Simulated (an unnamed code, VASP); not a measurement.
**BaF2 (Frankdicksonite): VASP beside the unnamed code**

Wanted: the spread between two codes on one cell, functional and k mesh. The cell is taken from a series of VASP runs on this material, whose earlier steps may have relaxed, scaled or displaced it; both programs get it as it stands.

Method: plane waves, with VASP 6.6.1 beside it; zone-centre phonons at LDA, in the unnamed code.

### 1. Starting point

It takes space group Fm-3m (No. 225, cubic). The conventional cell has a = 6.090 Å, b = 6.090 Å, c = 6.090 Å, α = 90.00°, β = 90.00°, γ = 90.00°. Ba has 8 F at 2.64 Å nearest. Nearest to F lie 4 Ba at 2.64 Å. Farther neighbours and most contacts between anions are not listed.

Structure file:

```xyz
3
Lattice="0.0000 3.0450 3.0450 3.0450 0.0000 3.0450 3.0450 3.0450 0.0000" Properties=species:S:1:pos:R:3 pbc="T T T"
Ba    0.0000    0.0000    0.0000
F     4.5674    4.5674    4.5674
F     1.5225    1.5225    1.5225
```

### 2. VASP: zone-centre phonons, LDA

Second derivatives magnify differences that forces hide, and they need a tight electronic threshold.

Lines of VASP's logs that name or quote its potential files are left out.

INCAR

```
SYSTEM = BaF2
PREC = Accurate
ENCUT = 560
EDIFF = 1E-08
NELM = 100
ISMEAR = 0
SIGMA = 0.03
LREAL = .FALSE.
ALGO = Normal
GGA = CA
NBANDS = 18
LORBIT = 11
LWAVE = .FALSE.
LCHARG = .FALSE.
KPAR = 4
IBRION = 8
LEPSILON = .TRUE.
LPEAD = .TRUE.
ISIF = 2
```

POSCAR

```
BaF2
1.0
    0.0000000000      3.0449582385      3.0449582385
    3.0449582385      0.0000000000      3.0449582385
    3.0449582385      3.0449582385      0.0000000000
Ba F
1 2
Direct
    0.0000000000      0.0000000000      0.0000000000
    0.7500000000      0.7500000000      0.7500000000
    0.2500000000      0.2500000000      0.2500000000
```

KPOINTS

```
Automatic mesh
0
Gamma
12 12 12
0 0 0
```

The projector-augmented-wave data sets are Ba_sv and F (LDA family, release 64).

Command:

```sh
$ mpirun -np 4 vasp_std
```

Numbers of over 12 decimals in the logs are rounded to 6 here.

The program printed:

```text
[banner, memory and clock lines left out]
running    4 mpi-ranks, on    1 nodes
 distrk:  each k-point on    1 cores,    4 groups
 distr:  one band on    1 cores,    1 groups

 POSCAR found type information on POSCAR BaF
 POSCAR found :  2 types and       3 ions
 LDA part: xc-table for (Slater(with rela. corr.)+CA(PZ))
 , standard interpolation
 POSCAR, INCAR and KPOINTS ok, starting setup
 FFT: planning ... GRIDC
 FFT: planning ... GRID_SOFT
 FFT: planning ... GRID
 WAVECAR not read
 entering main loop
       N       E                     dE             d eps       ncg     rms          rms(c)
DAV:   1     0.152365409585E+03    0.15237E+03   -0.13787E+04  2592   0.133E+03
DAV:   2    -0.127834865491E+02   -0.16515E+03   -0.15890E+03  3226   0.281E+02
DAV:   3    -0.202006823908E+02   -0.74172E+01   -0.73934E+01  3248   0.610E+01
DAV:   4    -0.203367174926E+02   -0.13604E+00   -0.13594E+00  3346   0.755E+00
DAV:   5    -0.203414624345E+02   -0.47449E-02   -0.47442E-02  3272   0.102E+00    0.861E+00
DAV:   6    -0.187079879403E+02    0.16335E+01   -0.73069E+00  2686   0.218E+01    0.474E+00
DAV:   7    -0.186575702765E+02    0.50418E-01   -0.30728E-01  2778   0.429E+00    0.237E+00
DAV:   8    -0.186257267649E+02    0.31844E-01   -0.52255E-02  2940   0.227E+00    0.306E-01
DAV:   9    -0.186265999115E+02   -0.87315E-03   -0.89860E-03  3464   0.595E-01    0.121E-01
DAV:  10    -0.186274615119E+02   -0.86160E-03   -0.14863E-03  2708   0.281E-01    0.474E-02
DAV:  11    -0.186274176379E+02    0.43874E-04   -0.26362E-04  3004   0.121E-01    0.184E-02
DAV:  12    -0.186274241854E+02   -0.65475E-05   -0.43693E-05  2872   0.460E-02    0.117E-02
DAV:  13    -0.186274204596E+02    0.37259E-05   -0.16213E-05  3158   0.274E-02    0.181E-03
DAV:  14    -0.186274204702E+02   -0.10631E-07   -0.36717E-07  3048   0.494E-03    0.128E-03
DAV:  15    -0.186274204664E+02    0.38153E-08   -0.32514E-08  2956   0.129E-03
   1 F= -.18627420E+02 E0= -.18627420E+02  d E =-.264210E-16
 Linear response reoptimize wavefunctions to high precision
DAV:   1    -0.186274204663E+02    0.90040E-10   -0.15499E-09  2214   0.302E-04
DAV:   2    -0.186274204663E+02    0.38654E-10   -0.10858E-10  1428   0.650E-05
 Linear response to external field (no local field effect), progress :
  Direction:   1
       N       E                     dE             d eps       ncg     rms          rms(c)
RMM:   1    -0.247523659075E+00   -0.24752E+00   -0.59612E-01  2969   0.263E+00
RMM:   2    -0.250376402150E+00   -0.28527E-02   -0.32471E-02  3281   0.551E-01
RMM:   3    -0.251757005769E+00   -0.13806E-02   -0.21140E-03  3572   0.149E-01
RMM:   4    -0.251915529894E+00   -0.15852E-03   -0.26570E-04  3681   0.483E-02
RMM:   5    -0.251931286231E+00   -0.15756E-04   -0.37266E-05  3415   0.168E-02
RMM:   6    -0.251933406609E+00   -0.21204E-05   -0.48681E-06  3214   0.582E-03
RMM:   7    -0.251933650818E+00   -0.24421E-06   -0.96030E-07  3046   0.235E-03
RMM:   8    -0.251933687021E+00   -0.36202E-07   -0.10004E-06  3019   0.669E-04
RMM:   9    -0.251933689291E+00   -0.22706E-08   -0.60651E-08  2721   0.255E-04
 change of polarisation eV/A/(eV/A) component  1 :     0.504    -0.012    -0.008
 dielectric tensor                  component  1 :     2.615    -0.037    -0.025
 Linear response to external field (no local field effect), progress :
  Direction:   2
       N       E                     dE             d eps       ncg     rms          rms(c)
RMM:   1    -0.242940550071E+00   -0.24294E+00   -0.58448E-01  2968   0.263E+00
RMM:   2    -0.246115465223E+00   -0.31749E-02   -0.35063E-02  3255   0.561E-01
RMM:   3    -0.247410664923E+00   -0.12952E-02   -0.18927E-03  3581   0.144E-01
RMM:   4    -0.247554271687E+00   -0.14361E-03   -0.24945E-04  3676   0.466E-02
RMM:   5    -0.247568982140E+00   -0.14710E-04   -0.33362E-05  3424   0.164E-02
RMM:   6    -0.247571012455E+00   -0.20303E-05   -0.35531E-06  3153   0.571E-03
RMM:   7    -0.247571244992E+00   -0.23254E-06    0.25195E-06  3069   0.237E-03
RMM:   8    -0.247571280217E+00   -0.35225E-07   -0.17689E-06  3088   0.673E-04
RMM:   9    -0.247571282489E+00   -0.22723E-08   -0.11610E-07  2723   0.253E-04
RMM:  10    -0.247571283890E+00   -0.14009E-08   -0.22452E-08  1924   0.116E-04
 change of polarisation eV/A/(eV/A) component  2 :    -0.012     0.495     0.012
 dielectric tensor                  component  2 :    -0.037     2.587     0.039
 Linear response to external field (no local field effect), progress :
  Direction:   3
       N       E                     dE             d eps       ncg     rms          rms(c)
RMM:   1    -0.263310675679E+00   -0.26331E+00   -0.65548E-01  2852   0.270E+00
RMM:   3    -0.266501180425E+00   -0.10312E-02   -0.17766E-03  3376   0.125E-01
RMM:   4    -0.266618583141E+00   -0.11740E-03   -0.22037E-04  3482   0.394E-02
RMM:   5    -0.266630257298E+00   -0.11674E-04   -0.25932E-05  3156   0.132E-02
RMM:   6    -0.266631708162E+00   -0.14509E-05   -0.22823E-06  2842   0.458E-03
RMM:   7    -0.266631885008E+00   -0.17685E-06   -0.34568E-06  2558   0.176E-03
RMM:   8    -0.266631909373E+00   -0.24365E-07   -0.15828E-06  2467   0.564E-04
RMM:   9    -0.266631911425E+00   -0.20523E-08   -0.11088E-07  2055   0.198E-04
RMM:  10    -0.266631910360E+00    0.10654E-08   -0.97319E-08  1343   0.920E-05
 change of polarisation eV/A/(eV/A) component  3 :    -0.008     0.012     0.533
[...]
RMM:   9    -0.239730407615E+00   -0.35138E-05   -0.10328E-06 12994   0.126E-03    0.170E-04
RMM:  10    -0.239730274563E+00    0.13305E-06    0.52190E-07 13022   0.398E-04    0.466E-05
RMM:  11    -0.239730484620E+00   -0.21006E-06   -0.13317E-07 11043   0.151E-04    0.217E-05
RMM:  12    -0.239730601234E+00   -0.11661E-06   -0.16262E-09  7949   0.854E-05    0.626E-06
 change of polarisation eV/A/(eV/A) component  1 :     0.450    -0.003    -0.003
 dielectric tensor                  component  1 :     2.442    -0.011    -0.008
 Linear response to external field, progress :
  Direction:   2
       N       E                     dE             d eps       ncg     rms          rms(c)
RMM:   1    -0.251259024388E+00   -0.25126E+00   -0.61203E-01  6607   0.265E+00
RMM:   2    -0.253986388188E+00   -0.27274E-02   -0.31244E-02  7139   0.537E-01    0.805E-01
RMM:   3    -0.233885956528E+00    0.20100E-01   -0.16708E-02  8685   0.712E-01    0.421E-01
RMM:   4    -0.235724388792E+00   -0.18384E-02   -0.10325E-02 10525   0.605E-01    0.118E-01
RMM:   5    -0.239300908211E+00   -0.35765E-02   -0.73665E-04 10273   0.182E-01    0.154E-02
RMM:   6    -0.239661261553E+00   -0.36035E-03   -0.89439E-05 12242   0.394E-02    0.557E-03
RMM:   7    -0.239739044753E+00   -0.77783E-04   -0.66030E-06 12441   0.114E-02    0.152E-03
RMM:   8    -0.239727476638E+00    0.11568E-04   -0.48706E-07 13049   0.355E-03    0.520E-04
RMM:   9    -0.239731098025E+00   -0.36214E-05   -0.19960E-06 13069   0.126E-03    0.173E-04
RMM:  10    -0.239730923079E+00    0.17495E-06   -0.62872E-07 13080   0.395E-04    0.464E-05
RMM:  11    -0.239731106639E+00   -0.18356E-06   -0.44252E-07 11141   0.149E-04    0.216E-05
RMM:  12    -0.239731364118E+00   -0.25748E-06   -0.18145E-08  8085   0.852E-05    0.575E-06
 change of polarisation eV/A/(eV/A) component  2 :    -0.002     0.450    -0.001
 dielectric tensor                  component  2 :    -0.007     2.442    -0.003
 Linear response to external field, progress :
  Direction:   3
       N       E                     dE             d eps       ncg     rms          rms(c)
RMM:   1    -0.251258972488E+00   -0.25126E+00   -0.61203E-01  6607   0.265E+00
RMM:   2    -0.253986278389E+00   -0.27273E-02   -0.31244E-02  7139   0.537E-01    0.805E-01
RMM:   3    -0.233885958885E+00    0.20100E-01   -0.16708E-02  8687   0.712E-01    0.421E-01
RMM:   4    -0.235724268202E+00   -0.18383E-02   -0.10325E-02 10523   0.605E-01    0.118E-01
RMM:   5    -0.239300861319E+00   -0.35766E-02   -0.73672E-04 10273   0.182E-01    0.154E-02
RMM:   6    -0.239661138134E+00   -0.36028E-03   -0.89480E-05 12241   0.394E-02    0.557E-03
RMM:   7    -0.239738906583E+00   -0.77768E-04   -0.63005E-06 12434   0.114E-02    0.152E-03
RMM:   8    -0.239727400412E+00    0.11506E-04   -0.12640E-06 13045   0.356E-03    0.520E-04
RMM:   9    -0.239730963100E+00   -0.35627E-05   -0.88223E-07 13056   0.126E-03    0.172E-04
RMM:  10    -0.239730788854E+00    0.17425E-06   -0.99555E-08 13084   0.397E-04    0.462E-05
RMM:  11    -0.239731039818E+00   -0.25096E-06   -0.15726E-07 11151   0.149E-04    0.215E-05
RMM:  12    -0.239731197059E+00   -0.15724E-06    0.60963E-08  8022   0.846E-05    0.598E-06
 change of polarisation eV/A/(eV/A) component  3 :    -0.000    -0.002     0.450
 dielectric tensor                  component  3 :    -0.001    -0.005     2.442
 Linear response DOF=           2
 Linear response progress:
  Degree of freedom:   1/  2
       N       E                     dE             d eps       ncg     rms          rms(c)
RMM:   1    -0.187076218372E+00   -0.18708E+00    0.11925E-01 11827   0.203E+00
RMM:   2    -0.193953883445E+00   -0.68777E-02   -0.25516E-02 10236   0.469E-01    0.933E-02
RMM:   3    -0.194571377265E+00   -0.61749E-03   -0.11231E-03 11915   0.126E-01    0.611E-02
RMM:   4    -0.194935589414E+00   -0.36421E-03   -0.11731E-04 10959   0.692E-02    0.806E-03
RMM:   5    -0.195015042243E+00   -0.79453E-04   -0.13351E-05 12223   0.147E-02    0.450E-03
RMM:   6    -0.195068965201E+00   -0.53923E-04   -0.12216E-06 12308   0.542E-03    0.959E-04
RMM:   7    -0.195078234332E+00   -0.92691E-05   -0.28188E-07 12756   0.154E-03    0.188E-04
RMM:   8    -0.195074825080E+00    0.34093E-05   -0.44330E-07 12842   0.590E-04    0.460E-05
RMM:   9    -0.195075259164E+00   -0.43408E-06   -0.21390E-07 13473   0.203E-04    0.245E-05
RMM:  10    -0.195075489149E+00   -0.22999E-06   -0.19549E-08 13649   0.790E-05    0.601E-06
RMM:  11    -0.195075477456E+00    0.11693E-07   -0.23606E-08 13694   0.389E-05    0.362E-06
RMM:  12    -0.195075467399E+00    0.10056E-07    0.19139E-08 12822   0.273E-05    0.569E-07
RMM:  13    -0.195075470154E+00   -0.27544E-08    0.13941E-07 11823   0.222E-05    0.362E-07
RMM:  14    -0.195075471029E+00   -0.87490E-09    0.57197E-08  8085   0.209E-05    0.764E-08
 first order change of Fermi-energy   0.34012E-01
 force on displaced ion       1 direction 1 :  -4.648   0.000   0.000
 Born effective charge ion    1 direction 1 :   2.601   0.000   0.000
 Linear response progress:
  Degree of freedom:   2/  2
       N       E                     dE             d eps       ncg     rms          rms(c)
RMM:   1    -0.529473490110E+00   -0.52947E+00    0.58204E-01 19507   0.458E+00
RMM:   2    -0.526428486852E+00    0.30450E-02   -0.72449E-03 15645   0.584E-01    0.862E-02
RMM:   3    -0.527639486502E+00   -0.12110E-02   -0.10994E-03 18995   0.163E-01    0.472E-02
RMM:   4    -0.529219727964E+00   -0.15802E-02   -0.42206E-04 16872   0.116E-01    0.913E-03
RMM:   5    -0.529197422509E+00    0.22305E-04   -0.12393E-04 23003   0.335E-02    0.400E-03
RMM:   6    -0.529183576190E+00    0.13846E-04   -0.89011E-06 23515   0.104E-02    0.118E-03
RMM:   7    -0.529192014577E+00   -0.84384E-05   -0.12301E-06 23114   0.377E-03    0.532E-04
RMM:   8    -0.529185039125E+00    0.69755E-05   -0.22176E-07 24059   0.141E-03    0.123E-04
RMM:   9    -0.529185263477E+00   -0.22435E-06   -0.16689E-06 25566   0.544E-04    0.376E-05
RMM:  10    -0.529185574479E+00   -0.31100E-06   -0.41327E-07 25844   0.184E-04    0.161E-05
RMM:  11    -0.529185545047E+00    0.29432E-07   -0.76812E-08 25819   0.720E-05    0.899E-06
RMM:  12    -0.529185552673E+00   -0.76261E-08   -0.50744E-08 24887   0.410E-05    0.216E-06
 first order change of Fermi-energy   0.32612E-01
 force on displaced ion       2 direction 1 :  -3.524   0.000   0.000
 Born effective charge ion    2 direction 1 :  -1.301   0.000   0.000
 Born effective charges drift removed
 Linear response finished
```

[end of part 1 of 2]

[Lines on the potential files, build, host, timing and source positions are cut from VASP's logs without a mark.]

[Logs are printed without paths, hosts, clocks, repeated set-up lines and the standing remarks that a program may print on its own settings, such as how far it seeks lower states.]

[Hosts, paths, dates, database ids (printed as entryN), source tags and the programs' standing remarks are cut or masked in the printed files.]
